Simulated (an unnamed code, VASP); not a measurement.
**TlCl in two plane-wave programs**

Aim: how closely do two programs agree when they are given the same cell, functional and k mesh?

Main program and level: unnamed code; plane waves, with VASP 6.6.1 beside it; single point at PBEsol.

The database entry behind the starting cell differs from later determinations by our own check (0.1 to 0.3 % short, probably kX units), so it need not match the best structure at ambient conditions.

### 1. Set-up

Symmetry: Pm-3m, No. 221, cubic system. The conventional cell has a = 3.834 Å, b = 3.834 Å, c = 3.834 Å, α = 90.00°, β = 90.00°, γ = 90.00°. Nearest to Tl lie 8 Cl at 3.32 Å. Nearest to Cl lie 8 Tl at 3.32 Å. Farther neighbours and most contacts between anions are not listed.

### 2. The unnamed code: single point, PBEsol

The unnamed code runs on its default PAW (the set named soft_2) files.

With cell and atoms fixed, the geometry can't cause a difference; cores, projectors, grids and the points listed under the comparison can.

input.yaml reads:

```yaml
crystal:
  lattice:
    - [3.834, 0.0, 0.0]
    - [0.0, 3.834, 0.0]
    - [0.0, 0.0, 3.834]
  atoms:
    - { symbol: Tl, position: [0.0, 0.0, 0.0] }
    - { symbol: Cl, position: [0.5, 0.5, 0.5] }
hamiltonian:
  xc: pbesol
  pseudopotentials: { kind: paw }
kpoints:
  mp_grid: { grid: [6, 6, 6] }
scf:
  occupations: { method: gaussian, width: 0.05 }
  n_extra_bands: 4
output:
  forces: true
  stress: true
  eigenvalues: true
```

On the command line:

```bash
$ dft run input.yaml --threads 2 --pin off --max-ram 4608MiB --backend cpu --events-out ev --progress --plain --runs-dir out
```

Numbers of over 12 decimals in the logs are rounded to 6 here.

Log:

```text
scf.n_extra_bands = 4 over 10 filled bands (N_el = 20.0): the run solves 14 bands
Engine: dft, x86_64-unknown-linux-gnu
Pseudopotentials: kind: paw
Pseudopotential: Tl, paw, valence charge 13, recommended cutoff 420 eV (normal), Tl.paw
Pseudopotential: Cl, paw, valence charge 7, recommended cutoff 420 eV (normal), Cl.paw
Functional definition: PBEsol
  exchange = pbesol_x
  correlation = pbesol_c
Crystal: 2 atoms, lattice volume = 56.358 Å³
Basis set: ecut = 420 eV, 1141 PW (Γ), exchange–correlation on 54×54×54 points (8 copies of the dense FFT grid, shifted against one another)
Bands: 14, of which v1, the nominal top of the filled ones, is band 10 counted from 1 (9 counted from 0)
Symmetry: 48 space group operations
Space group: Pm-3m (ITA 221), of the structure as read, at distance tolerance 3.8e-5 Å
k-points: 20 of 216
Non-local potential: Tl, projectors of the file, l = 0: 2, l = 1: 2, l = 2: 2, l = 3: 1
Non-local potential: Cl, projectors of the file, l = 0: 2, l = 1: 2, l = 2: 2
PAW form: soft (Blöchl's): semilocal exchange-correlation on the pseudo side does not see the compensation charge
PAW frozen core: Tl, regenerated for the run's functional, and the local potential with it (the file was generated under x = pbe(κ = 0.804, μ = 0.219515), c = pbe(β = 0.066725))
PAW frozen core: Cl, regenerated for the run's functional, and the local potential with it (the file was generated under x = pbe(κ = 0.804, μ = 0.219515), c = pbe(β = 0.066725))
PAW one-centre angular grid: Tl, 590 points (default); XC on 64 Gauss nodes
PAW one-centre angular grid: Cl, 110 points (default); XC on 64 Gauss nodes
Initial density: superposition of atomic densities (neutral atoms: chi_scale 0, normalization atom), corrected by the library's trained network
Initial wavefunctions: pseudopotential atomic-orbital guess
Functional: x = pbesol(κ = 0.804, μ = 0.123457), c = pbesol(β = 0.046)
SCF iter   1: F=—  HF=-12358.322939 eV  |F-HF|=—  |Δ(HF+E_count)|=         —  Δρ=4.56e-3  dr2=2.06e-2  ethr=1.77e-3  ⟨swp⟩=6.3  Hψ=1568  notcnv=0
preconditioner: auto → none  [insulator: Δε(μ)=1.837 eV  Ē_g=13.278 eV  σ=0.050 eV  W_gap=1.00  n_scr=6 (ndim 8)  ℏωp=22.1 eV  f_vac=0.000  D(μ)=0.00/eV (n_scr^D=0)  ε∞_Penn≈3.8]
SCF iter   2: F=—  HF=-12358.314607 eV  |F-HF|=—  |Δ(HF+E_count)|=   8.33e-3  Δρ=1.37e-3  dr2=9.59e-4  ethr=1.03e-4  ⟨swp⟩=2.2  Hψ=626  notcnv=0
SCF iter   3: F=—  HF=-12358.314387 eV  |F-HF|=—  |Δ(HF+E_count)|=   2.20e-4  Δρ=5.64e-4  dr2=1.34e-4  ethr=4.79e-6  ⟨swp⟩=2.6  Hψ=480  notcnv=0
SCF iter   4: F=—  HF=-12358.314396 eV  |F-HF|=—  |Δ(HF+E_count)|=   8.92e-6  Δρ=1.76e-4  dr2=1.21e-5  ethr=6.69e-7  ⟨swp⟩=2.0  Hψ=402  notcnv=0
SCF iter   5: F=—  HF=-12358.314415 eV  |F-HF|=—  |Δ(HF+E_count)|=   1.91e-5  Δρ=1.76e-5  dr2=1.22e-7  ethr=6.05e-8  ⟨swp⟩=2.5  Hψ=447  notcnv=0
SCF iter   6: F=-12358.314415 eV  HF=-12358.314415 eV  |F-HF|=2.41e-9  |Δ(HF+E_count)|=   1.19e-7  Δρ=3.02e-6  dr2=8.49e-9  ethr=5.00e-10  ⟨swp⟩=4.5  Hψ=1009  notcnv=0
SCF 1 converged in 6 iterations: F = -12358.314415 eV  dr2 = 8.49e-9
  greatest PAW one-centre occupation: 0.967 electrons in one spin orbital (limit 2), on the Tl atom at site 0 (counted from 0), in its partial waves of l = 2
SCF converged after 6 iterations
Free energy (F): -12358.314415 eV
Harris-Foulkes:  -12358.314415 eV  (|F-HF|=2.41e-9)
Internal energy: -12358.314415 eV  (E = F + TS)
E sigma→0 (E₀):  -12358.314415 eV
Fermi energy:    6.062941 eV
--- Per-component energies (eV) ---
  E_band       = -40.914407
  E_kinetic    = 491.244678
  E_local      = -1191.934270  (includes V_loc(G=0)·N_el)
  E_nonlocal   = 348.855850
  E_hartree    = 420.576137
  E_xc         = -334.697920
  E_vxc        = -263.114375  (∫ρ·V_xc dr)
  E_paw        = -10656.861865  (= ΣΔE_a)
  E_vpaw       = -267.119871  (= ΣTr[D̂ρ^β])
  E_aug_tail   = 0.000128  (compensation charges beyond the density's cutoff)
  E_ewald      = -1435.613851
  E_core_change = 0.116697  (= ΣΔE_core)
  E_smearing   = -0.000000  (= −TS)
  E_closure    = -0.000000  (closes the sum)
  Σ components = -12358.314415   (vs F -12358.314415, Δ=0.00e0)
--- Forces (eV/Å), atoms counted from 1 ---
  atom   1  Tl    -0.00000000     0.00000000    -0.00000000
  atom   2  Cl     0.00000000     0.00000000     0.00000000
  max |Σ_I F_I| component: 1.74e-30 eV/Å
--- Stress (GPa, compression-positive) ---
       -1.339777      -0.000000       0.000000
       -0.000000      -1.339777       0.000000
        0.000000       0.000000      -1.339777
  P = ⅓ Tr σ = -1.3398 GPa (-13.398 kbar)
--- Band table (eV; the first three rows and the last of 20) ---
  k-point 0: bands = [... 6 lower, 0.4715, 3.5516, 3.5516, 3.5516, 12.7130, 12.7130, 12.8406, 12.8406]
  k-point 1: bands = [... 6 lower, 0.2312, 3.6563, 3.6563, 3.7731, 10.6279, 12.5152, 12.5152, 12.8789]
  k-point 2: bands = [... 6 lower, -0.2136, 3.8780, 3.8780, 4.4311, 8.3140, 11.8706, 11.8706, 13.3168]
  k-point 19: bands = [... 6 lower, 2.9090, 3.0517, 3.0517, 3.0517, 7.4986, 7.4986, 7.4986, 17.7442]
```

Run time: 0.67 s. Hardware: 2 threads of AMD EPYC 7B13 (Zen 3), shared host; peak memory 0.37 GiB; 1.1 s of CPU time.

The run ends at a pressure of -1.34 GPa.

### 3. VASP: single point, PBEsol

The same cell, functional, mesh and smearing now go to VASP, with its own data sets and cutoff.

Lines of VASP's logs that name or quote its potential files are left out.

INCAR reads:

```
SYSTEM = TlCl
PREC = Accurate
ENCUT = 400
EDIFF = 1E-05
NELM = 100
ISMEAR = 0
SIGMA = 0.05
LREAL = .FALSE.
ALGO = Normal
GGA = PS
NBANDS = 16
LORBIT = 11
LWAVE = .FALSE.
LCHARG = .FALSE.
KPAR = 4
```

POSCAR reads:

```
TlCl
1.0
    3.8340000000      0.0000000000      0.0000000000
    0.0000000000      3.8340000000      0.0000000000
    0.0000000000      0.0000000000      3.8340000000
Tl Cl
1 1
Direct
    0.0000000000      0.0000000000      0.0000000000
    0.5000000000      0.5000000000      0.5000000000
```

KPOINTS reads:

```
Automatic mesh
0
Gamma
6 6 6
0 0 0
```

Potentials, in the order of the species: Tl_d and Cl (PBE family, release 64).

On the command line:

```bash
$ mpirun -np 4 vasp_std
```

Log:

```text
[banner, memory and clock lines left out]
running    4 mpi-ranks, on    1 nodes
 distrk:  each k-point on    1 cores,    4 groups
 distr:  one band on    1 cores,    1 groups

 POSCAR found type information on POSCAR TlCl
 POSCAR found :  2 types and       2 ions
|                                                                             |
|               ----> ADVICE to this user running VASP <----                  |
|                                                                             |
|     You enforced a specific xc type in the INCAR file but a different       |
|     [... a line on the potential file left out ...]
|     I HOPE YOU KNOW WHAT YOU ARE DOING!                                     |
|                                                                             |

 LDA part: xc-table for (Slater+PW92), standard interpolation
 POSCAR, INCAR and KPOINTS ok, starting setup
 FFT: planning ... GRIDC
 FFT: planning ... GRID_SOFT
 FFT: planning ... GRID
 WAVECAR not read
 entering main loop
       N       E                     dE             d eps       ncg     rms          rms(c)
DAV:   1     0.830766783797E+02    0.83077E+02   -0.88078E+03   680   0.893E+02
DAV:   2    -0.388402064548E+01   -0.86961E+02   -0.84503E+02   832   0.210E+02
DAV:   3    -0.677680839003E+01   -0.28928E+01   -0.28884E+01   752   0.354E+01
DAV:   4    -0.679622301048E+01   -0.19415E-01   -0.19414E-01   840   0.340E+00
DAV:   5    -0.679649818944E+01   -0.27518E-03   -0.27518E-03   792   0.373E-01    0.317E+00
DAV:   6    -0.648398962805E+01    0.31251E+00   -0.58282E-01   712   0.427E+00    0.191E+00
DAV:   7    -0.646044255631E+01    0.23547E-01   -0.98585E-02   736   0.158E+00    0.116E+00
DAV:   8    -0.645780962919E+01    0.26329E-02   -0.17858E-02   728   0.936E-01    0.278E-01
DAV:   9    -0.645744910420E+01    0.36052E-03   -0.16227E-03   768   0.218E-01    0.109E-01
DAV:  10    -0.645756926514E+01   -0.12016E-03   -0.29292E-04   712   0.940E-02    0.555E-02
DAV:  11    -0.645756018676E+01    0.90784E-05   -0.28715E-05   744   0.292E-02
   1 F= -.64575602E+01 E0= -.64575602E+01  d E =-.232854E-17
```

From OUTCAR (step 3):

```text
ion  position               nearest neighbor table
   1  0.000  0.000  0.000-   2 3.32   2 3.32   2 3.32   2 3.32   2 3.32   2 3.32   2 3.32   2 3.32

  LATTYP: Found a simple cubic cell.
 ALAT       =     3.8340000000

 Subroutine GETGRP returns: Found 48 space group operations
 (whereof 48 operations were pure point group operations)

The static configuration has the point symmetry O_h .

 Found     20 irreducible k-points:

   k-points           NKPTS =     20   k-points in BZ     NKDIM =     20   number of bands    NBANDS=     16

   dimension x,y,z NGX =    28 NGY =   28 NGZ =   28
   dimension x,y,z NGXF=    56 NGYF=   56 NGZF=   56

   ENCUT  =  400.0 eV  29.40 Ry    5.42 a.u.   6.25  6.25  6.25*2*pi/ulx,y,z

   NELECT =      20.0000    total number of electrons

 k-points in reciprocal lattice and weights: Automatic mesh
   0.00000000  0.00000000  0.00000000       0.005
   0.16666667  0.00000000  0.00000000       0.028
   0.33333333  0.00000000  0.00000000       0.028
   0.50000000  0.00000000  0.00000000       0.014
   0.16666667  0.16666667  0.00000000       0.056
   0.33333333  0.16666667  0.00000000       0.111
   0.50000000  0.16666667  0.00000000       0.056
   0.33333333  0.33333333  0.00000000       0.056
   0.50000000  0.33333333  0.00000000       0.056
[...]
0.50000000  0.50000000  0.33333333       0.028
   0.50000000  0.50000000  0.50000000       0.005

 average (electrostatic) potential at core
       1 -85.1193       2 -91.5518

 E-fermi :   2.8873

 k-point     1 :       0.0000    0.0000    0.0000
  band No.  band energies     occupation
    ...
      6      -7.0509      2.00000
      7      -2.0279      2.00000
      8       1.0614      2.00000
      9       1.0614      2.00000
     10       1.0614      2.00000
     11      10.2729      0.00000
     12      10.2729      0.00000
     13      10.3479      0.00000
     14      10.3479      0.00000
     15      10.3479      0.00000
    ...

 k-point     2 :       0.1667    0.0000    0.0000
  band No.  band energies     occupation
    ...
      6      -7.0490      2.00000
      7      -2.2674      2.00000
      8       1.1661      2.00000
      9       1.1661      2.00000
     10       1.2816      2.00000
     11       8.1408      0.00000
     12      10.0297      0.00000
     13      10.0297      0.00000
     14      10.4414      0.00000
     15      11.9209      0.00000
    ...

 k-point     3 :       0.3333    0.0000    0.0000
  band No.  band energies     occupation
    ...
      6      -7.0451      2.00000
      7      -2.7113      2.00000
      8       1.3881      2.00000
      9       1.3881      2.00000
     10       1.9374      2.00000
     11       5.8227      0.00000
     12       9.3939      0.00000
     13       9.3939      0.00000
     14      10.8888      0.00000
     15      14.1668      0.00000
    ...

  Total       -0.4964966     -0.4964966     -0.4964966      0.0000000      0.0000000      0.0000000
  in kB      -14.1146635    -14.1146635    -14.1146635      0.0000000      0.0000000      0.0000000
  external PRESSURE =     -14.1146635 kB  Pullay stress =       0.0000000 kB

  energy-cutoff  :      400.00
  volume of cell :       56.36
      direct lattice vectors                 reciprocal lattice vectors
     3.834000000  0.000000000  0.000000000     0.260824204  0.000000000  0.000000000
     0.000000000  3.834000000  0.000000000     0.000000000  0.260824204  0.000000000
     0.000000000  0.000000000  3.834000000     0.000000000  0.000000000  0.260824204

 POSITION                                       TOTAL-FORCE (eV/Angst)
 -----------------------------------------------------------------------------------
      0.00000      0.00000      0.00000         0.000000      0.000000      0.000000
      1.91700      1.91700      1.91700         0.000000      0.000000      0.000000
 -----------------------------------------------------------------------------------
    total drift:                               -0.000000      0.000000      0.000000

  FREE ENERGIE OF THE ION-ELECTRON SYSTEM (eV)
  ---------------------------------------------------
  free  energy   TOTEN  =        -6.4575601868 eV

  energy  without entropy=       -6.4575601868  energy(sigma->0) =       -6.45756019

 total charge
# of ion       s       p       d       tot
------------------------------------------
    1        1.300   0.123   9.666  11.089
    2        1.593   3.459   0.000   5.052
--------------------------------------------------
tot          2.894   3.582   9.666  16.142

[... 3 further parts left out ...]
```

The run ends at a pressure of -1.41 GPa.

### 4. Differences

Known differences besides the PAW data sets themselves: the cutoff is 420 eV in the unnamed code and 400 eV in VASP; the unnamed code makes its cores anew for this functional, VASP keeps those of its PBE data sets; VASP leaves aspherical gradient terms in its spheres out (LASPH is not set), the unnamed code keeps them. Total energies have different zeros and are not compared.

The two programs side by side:

```tsv
quantity	unnamed code	VASP	difference
pressure (GPa)	-1.34	-1.41	+0.07
gap on the k mesh (eV)	1.933	1.937	-0.005
```

The unnamed code's pressure holds a Pulay correction of 0.02 GPa; VASP's holds none.

### 5. Outcome

| Item | Value |
| --- | --- |
| difference in gap on the k mesh (single point, PBEsol) | -0.0048 eV |

What this shows: The difference in gap on the k mesh is -0.0048 eV (single point, PBEsol), within the 0.08 eV picked in this series as the mark of a large difference. How closely two codes agree says nothing of how well the functional describes the real material.

[Lines on the potential files, build, host, timing and source positions are cut from VASP's logs without a mark.]

[Logs are printed without paths, hosts, clocks, repeated set-up lines and the standing remarks that a program may print on its own settings, such as how far it seeks lower states.]

[Hosts, paths, dates, database ids (printed as entryN), source tags and the programs' standing remarks are cut or masked in the printed files.]
